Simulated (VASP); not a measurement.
# BaPtO3 (Pm-3m) in VASP: a series of runs

Runs on BaPtO3. Level: PBEsol. Tasks: single point.

Program: VASP 6.6.1. These are calculated values, not measurements. Logs are shortened: lines on timing, memory, paths and dates and some standing lists are left out, and cuts for length are marked.

### 1 The cell of the first run

Symmetry: Pm-3m, No. 221, cubic system. The conventional cell has a = 4.138 Å, b = 4.138 Å, c = 4.138 Å, α = 90.00°, β = 90.00°, γ = 90.00°. Within 3.9 Å of Ba (site symmetry m-3m) lie 12 O at 2.93 Å and 8 Pt at 3.58 Å. Pt (site symmetry m-3m) has 6 O at 2.07 Å within 2.7 Å. O (site symmetry 4/mmm) has 2 Pt at 2.07 Å within 2.7 Å.

### 2 Single point, PBEsol

Input file INCAR:

```
ALGO = Normal
EDIFF = 1E-6
ENCUT = 600
GGA = PS
GGA_COMPAT = False
ISIF = 2
ISMEAR = -1
LASPH = True
LCHARG = False
LREAL = False
LWAVE = False
NBANDS = 27
NELM = 120
PREC = Accurate
SIGMA = 0.3
```

Input file KPOINTS:

```
k-points
0
Gamma
  6 6 6
```

Input file POSCAR:

```
BaPtO3
1.0
    4.1381810000      0.0000000000      0.0000000000
    0.0000000000      4.1381810000      0.0000000000
    0.0000000000      0.0000000000      4.1381810000
Ba Pt O
1 1 3
Direct
    0.0000000000      0.0000000000      0.0000000000
    0.5000000000      0.5000000000      0.5000000000
    0.5000000000      0.5000000000      0.0000000000
    0.5000000000      0.0000000000      0.5000000000
    0.0000000000      0.5000000000      0.5000000000
```

Potentials or basis: VASP PAW PBE potentials, release 64 (Ba_sv, Pt, O).

Started as:

```console
> cat potpaw_PBE.64/Ba_sv/POTCAR potpaw_PBE.64/Pt/POTCAR potpaw_PBE.64/O/POTCAR > POTCAR
> mpirun -np 1 vasp_std > vasp.out
```

OUTCAR:

```text
EDIFF = 1E-6
   ENCUT = 600
   GGA = PS
   ISIF = 2
   ISMEAR = -1
   LASPH = True
   LREAL = False
   NELM = 120
   PREC = Accurate

 ion  position               nearest neighbor table
   1  0.000  0.000  0.000-   3 2.93   4 2.93   5 2.93   4 2.93   5 2.93   3 2.93   5 2.93   5 2.93
                             3 2.93   4 2.93   4 2.93   3 2.93   2 3.58   2 3.58   2 3.58   2 3.58
   2  0.500  0.500  0.500-   3 2.07   4 2.07   5 2.07   3 2.07   4 2.07   5 2.07   1 3.58   1 3.58
                             1 3.58   1 3.58   1 3.58   1 3.58   1 3.58   1 3.58
   3  0.500  0.500  0.000-   2 2.07   2 2.07   1 2.93   1 2.93   1 2.93   1 2.93
   4  0.500  0.000  0.500-   2 2.07   2 2.07   1 2.93   1 2.93   1 2.93   1 2.93
   5  0.000  0.500  0.500-   2 2.07   2 2.07   1 2.93   1 2.93   1 2.93   1 2.93

  LATTYP: Found a simple cubic cell.
 ALAT       =     4.1381810000

  Lattice vectors:

 A1 = (   4.1381810000,   0.0000000000,   0.0000000000)
 A2 = (   0.0000000000,   4.1381810000,   0.0000000000)
 A3 = (   0.0000000000,   0.0000000000,   4.1381810000)

Analysis of symmetry for initial positions (statically):
=====================================================================
 Subroutine PRICEL returns:
 Original cell was already a primitive cell.

 Routine SETGRP: Setting up the symmetry group for a
 simple cubic supercell.

 Subroutine GETGRP returns: Found 48 space group operations
 (whereof 48 operations were pure point group operations)
 out of a pool of 48 trial point group operations.

The static configuration has the point symmetry O_h .

Analysis of symmetry for dynamics (positions and initial velocities):
=====================================================================
 Subroutine PRICEL returns:
 Original cell was already a primitive cell.

 Routine SETGRP: Setting up the symmetry group for a
 simple cubic supercell.

 Subroutine GETGRP returns: Found 48 space group operations
 (whereof 48 operations were pure point group operations)
 out of a pool of 48 trial point group operations.

The dynamic configuration has the point symmetry O_h .

 Subroutine INISYM returns: Found 48 space group operations
 (whereof 48 operations are pure point group operations),
 and found     1 'primitive' translations

----------------------------------------------------------------------------------------

                                     Primitive cell

  volume of cell :      70.8645
[... 90 lines left out ...]
   EDIFF  = 0.1E-05   stopping-criterion for ELM
   LREAL  =      F    real-space projection
   EDIFFG = 0.1E-04   stopping-criterion for IOM
   NSW    =      0    number of steps for IOM
   IBRION =     -1    ionic relax: 0-MD 1-quasi-New 2-CG
   NFREE  =      0    steps in history (QN), initial steepest desc. (CG)
   ISIF   =      2    stress and relaxation
   ISYM   =      2    0-nonsym 1-usesym 2-fastsym
   POTIM  = 0.5000    time-step for ionic-motion
   TEBEG  =    0.0;   TEEND  =   0.0 temperature during run
   PSTRESS=    0.0 pullay stress
   NELECT =      38.0000    total number of electrons
   NUPDOWN=      -1.0000    fix difference up-down
   EMIN   =  10.00;   EMAX   =-10.00  energy-range for DOS
   EFERMI =   0.00;   METHOD = LEGACY
   ISMEAR =    -1;   SIGMA  =   0.30  broadening in eV -4-tet -1-fermi 0-gaus
   EFERMI_NEDOS =   21; number of points for ismear=-14 and -15
   IALGO  =     38    algorithm
   IMIX   =      4    mixing-type and parameters
     AMIX     =   0.40;   BMIX     =  1.00
     AMIX_MAG =   1.60;   BMIX_MAG =  1.00
  volume/ion in A,a.u.               =      14.17        95.64
  Fermi-wavevector in a.u.,A,eV,Ry     =   1.330025  2.513383 24.068259  1.768967
  Thomas-Fermi vector in A             =   2.459143
   LORBIT       =      0    0 simple, 1 ext, 2 COOP (PROOUT), +10 PAW based schemes
   GGA     = PS    functional components
   LHFCALC =     F    Hartree Fock is set to
   AEXX    =    0.0000 exact exchange contribution
   IVDW    =     0    specifies the selected vdW correction
   LEPSILON=     F    determine dielectric tensor
   LRPA    =     F    only Hartree local field effects (RPA)
 non-spin polarized calculation
  energy-cutoff  :      600.00
  volume of cell :       70.86
 maximum number of plane-waves:      2392
 NGX is ok and might be reduce to    36
   NGX = 17   NGY = 17   NGZ = 17

 number of electron      37.9999988 magnetization

 Free energy of the ion-electron system (eV)
  ---------------------------------------------------
  ext. energy  EPLUGINS =         0.00000000
  ---------------------------------------------------
  free energy    TOTEN  =       -32.10933984 eV

  energy without entropy =      -31.30349170  energy(sigma->0) =      -31.70641577

 E-fermi :   4.3562     XC(G=0): -11.2910

 val. band max:        4.3171398393   @ k =   0.5000   0.3333   0.3333
 cond. band min:       4.3815152869   @ k =   0.5000   0.5000   0.3333
 fundamental gap:      0.0643754476
 Fermi energy:         4.3562065957

 k-point     1 :       0.0000    0.0000    0.0000
  band No.  band energies     occupation
      1     -21.6244      2.00000
      2     -13.9988      2.00000
      3     -13.2274      2.00000
      4     -13.2274      2.00000
      5      -6.7775      2.00000
      6      -6.7775      2.00000
[... 589 lines left out ...]
     26      12.9993      0.00000
     27      14.5681      0.00000

------------------------ aborting loop because EDIFF is reached ----------------------------------------

  FORCE on cell =-STRESS in cart. coord.  units (eV):
  Direction    XX          YY          ZZ          XY          YZ          ZX
  --------------------------------------------------------------------------------------
  -------------------------------------------------------------------------------------
  Total       -2.5097201     -2.5097201     -2.5097201     -0.0000000     -0.0000000      0.0000000
  in kB      -56.7423644    -56.7423644    -56.7423644     -0.0000000     -0.0000000      0.0000000
  external PRESSURE =     -56.7423644 kB  Pullay stress =       0.0000000 kB

 VOLUME and BASIS-vectors are now :
 -----------------------------------------------------------------------------
  energy-cutoff  :      600.00
  volume of cell :       70.86
      direct lattice vectors                 reciprocal lattice vectors
     4.138181000  0.000000000  0.000000000     0.241652069  0.000000000  0.000000000
     0.000000000  4.138181000  0.000000000     0.000000000  0.241652069  0.000000000
     0.000000000  0.000000000  4.138181000     0.000000000  0.000000000  0.241652069

 POSITION                                       TOTAL-FORCE (eV/Angst)
 -----------------------------------------------------------------------------------
      0.00000      0.00000      0.00000         0.000000      0.000000      0.000000
      2.06909      2.06909      2.06909         0.000000      0.000000      0.000000
      2.06909      2.06909      0.00000         0.000000      0.000000      0.000000
      2.06909      0.00000      2.06909         0.000000      0.000000      0.000000
      0.00000      2.06909      2.06909         0.000000      0.000000      0.000000
 -----------------------------------------------------------------------------------
    total drift:                                0.000000      0.000000      0.000000

  FREE ENERGIE OF THE ION-ELECTRON SYSTEM (eV)
  ---------------------------------------------------
  free  energy   TOTEN  =       -32.1093398379 eV

  energy  without entropy=      -31.3034917005  energy(sigma->0) =      -31.70641577
```

OSZICAR:

```text
N       E                     dE             d eps       ncg     rms          rms(c)
DAV:   1     0.248442262520E+03    0.24844E+03   -0.22247E+04  1080   0.153E+03
DAV:   2    -0.234298455306E+02   -0.27187E+03   -0.26324E+03  1307   0.305E+02
DAV:   3    -0.392230092477E+02   -0.15793E+02   -0.15624E+02  1395   0.745E+01
DAV:   4    -0.394823875691E+02   -0.25938E+00   -0.25880E+00  1478   0.848E+00
DAV:   5    -0.394861089359E+02   -0.37214E-02   -0.37209E-02  1321   0.791E-01    0.293E+01
DAV:   6    -0.335051318401E+02    0.59810E+01   -0.33175E+01  1208   0.419E+01    0.227E+01
DAV:   7    -0.322348789993E+02    0.12703E+01   -0.62901E+00  1177   0.210E+01    0.106E+01
DAV:   8    -0.321384047702E+02    0.96474E-01   -0.86755E-01  1355   0.762E+00    0.389E+00
DAV:   9    -0.321194291923E+02    0.18976E-01   -0.36895E-02  1220   0.155E+00    0.137E+00
DAV:  10    -0.321095815528E+02    0.98476E-02   -0.21040E-02  1386   0.116E+00    0.199E-01
DAV:  11    -0.321093339851E+02    0.24757E-03   -0.24120E-03  1500   0.282E-01    0.767E-02
DAV:  12    -0.321093425976E+02   -0.86125E-05   -0.13694E-04  1359   0.734E-02    0.266E-02
DAV:  13    -0.321093399147E+02    0.26829E-05   -0.97202E-06  1324   0.198E-02    0.770E-03
DAV:  14    -0.321093398379E+02    0.76793E-07   -0.14706E-06   912   0.108E-02
   1 F= -.32109340E+02 E0= -.31706416E+02  d E =-.805848E+00
```

It took 42 s on 1 thread of Intel Xeon 8481C, shared host; peak memory 0.23 GiB.

What came out:

- Free energy: -32.1093 eV
- Pressure: -5.7 GPa
- Band gap on the k mesh: zero (bands 19 and 20 overlap by 1.66 eV)

Levels at points of the mesh, in eV from the Fermi level:
```tsv
k point	band 17	band 18	band 19	band 20	band 21	band 22
(0.00, 0.00, 0.00)	-1.68	-1.68	-1.68	-1.45	-1.45	3.69
(0.50, 0.00, 0.00)	-2.25	-1.44	-0.29	-0.29	1.07	5.60
(0.50, 0.50, 0.00)	-0.47	-0.47	-0.36	-0.29	4.35	6.10
(0.50, 0.50, 0.50)	0.21	0.21	0.21	4.35	4.35	5.02
```

Caveat: the cell stands under tension; so wide a smearing shifts energies and pressures; the PAW data sets were made with another functional, which shifts forces and pressure a little; spin-orbit coupling is left out, which moves the levels of the heavy elements.

(Continued in part 2 of 2.)

The gap in the log of VASP goes by the Fermi energy; the results here count the filled bands.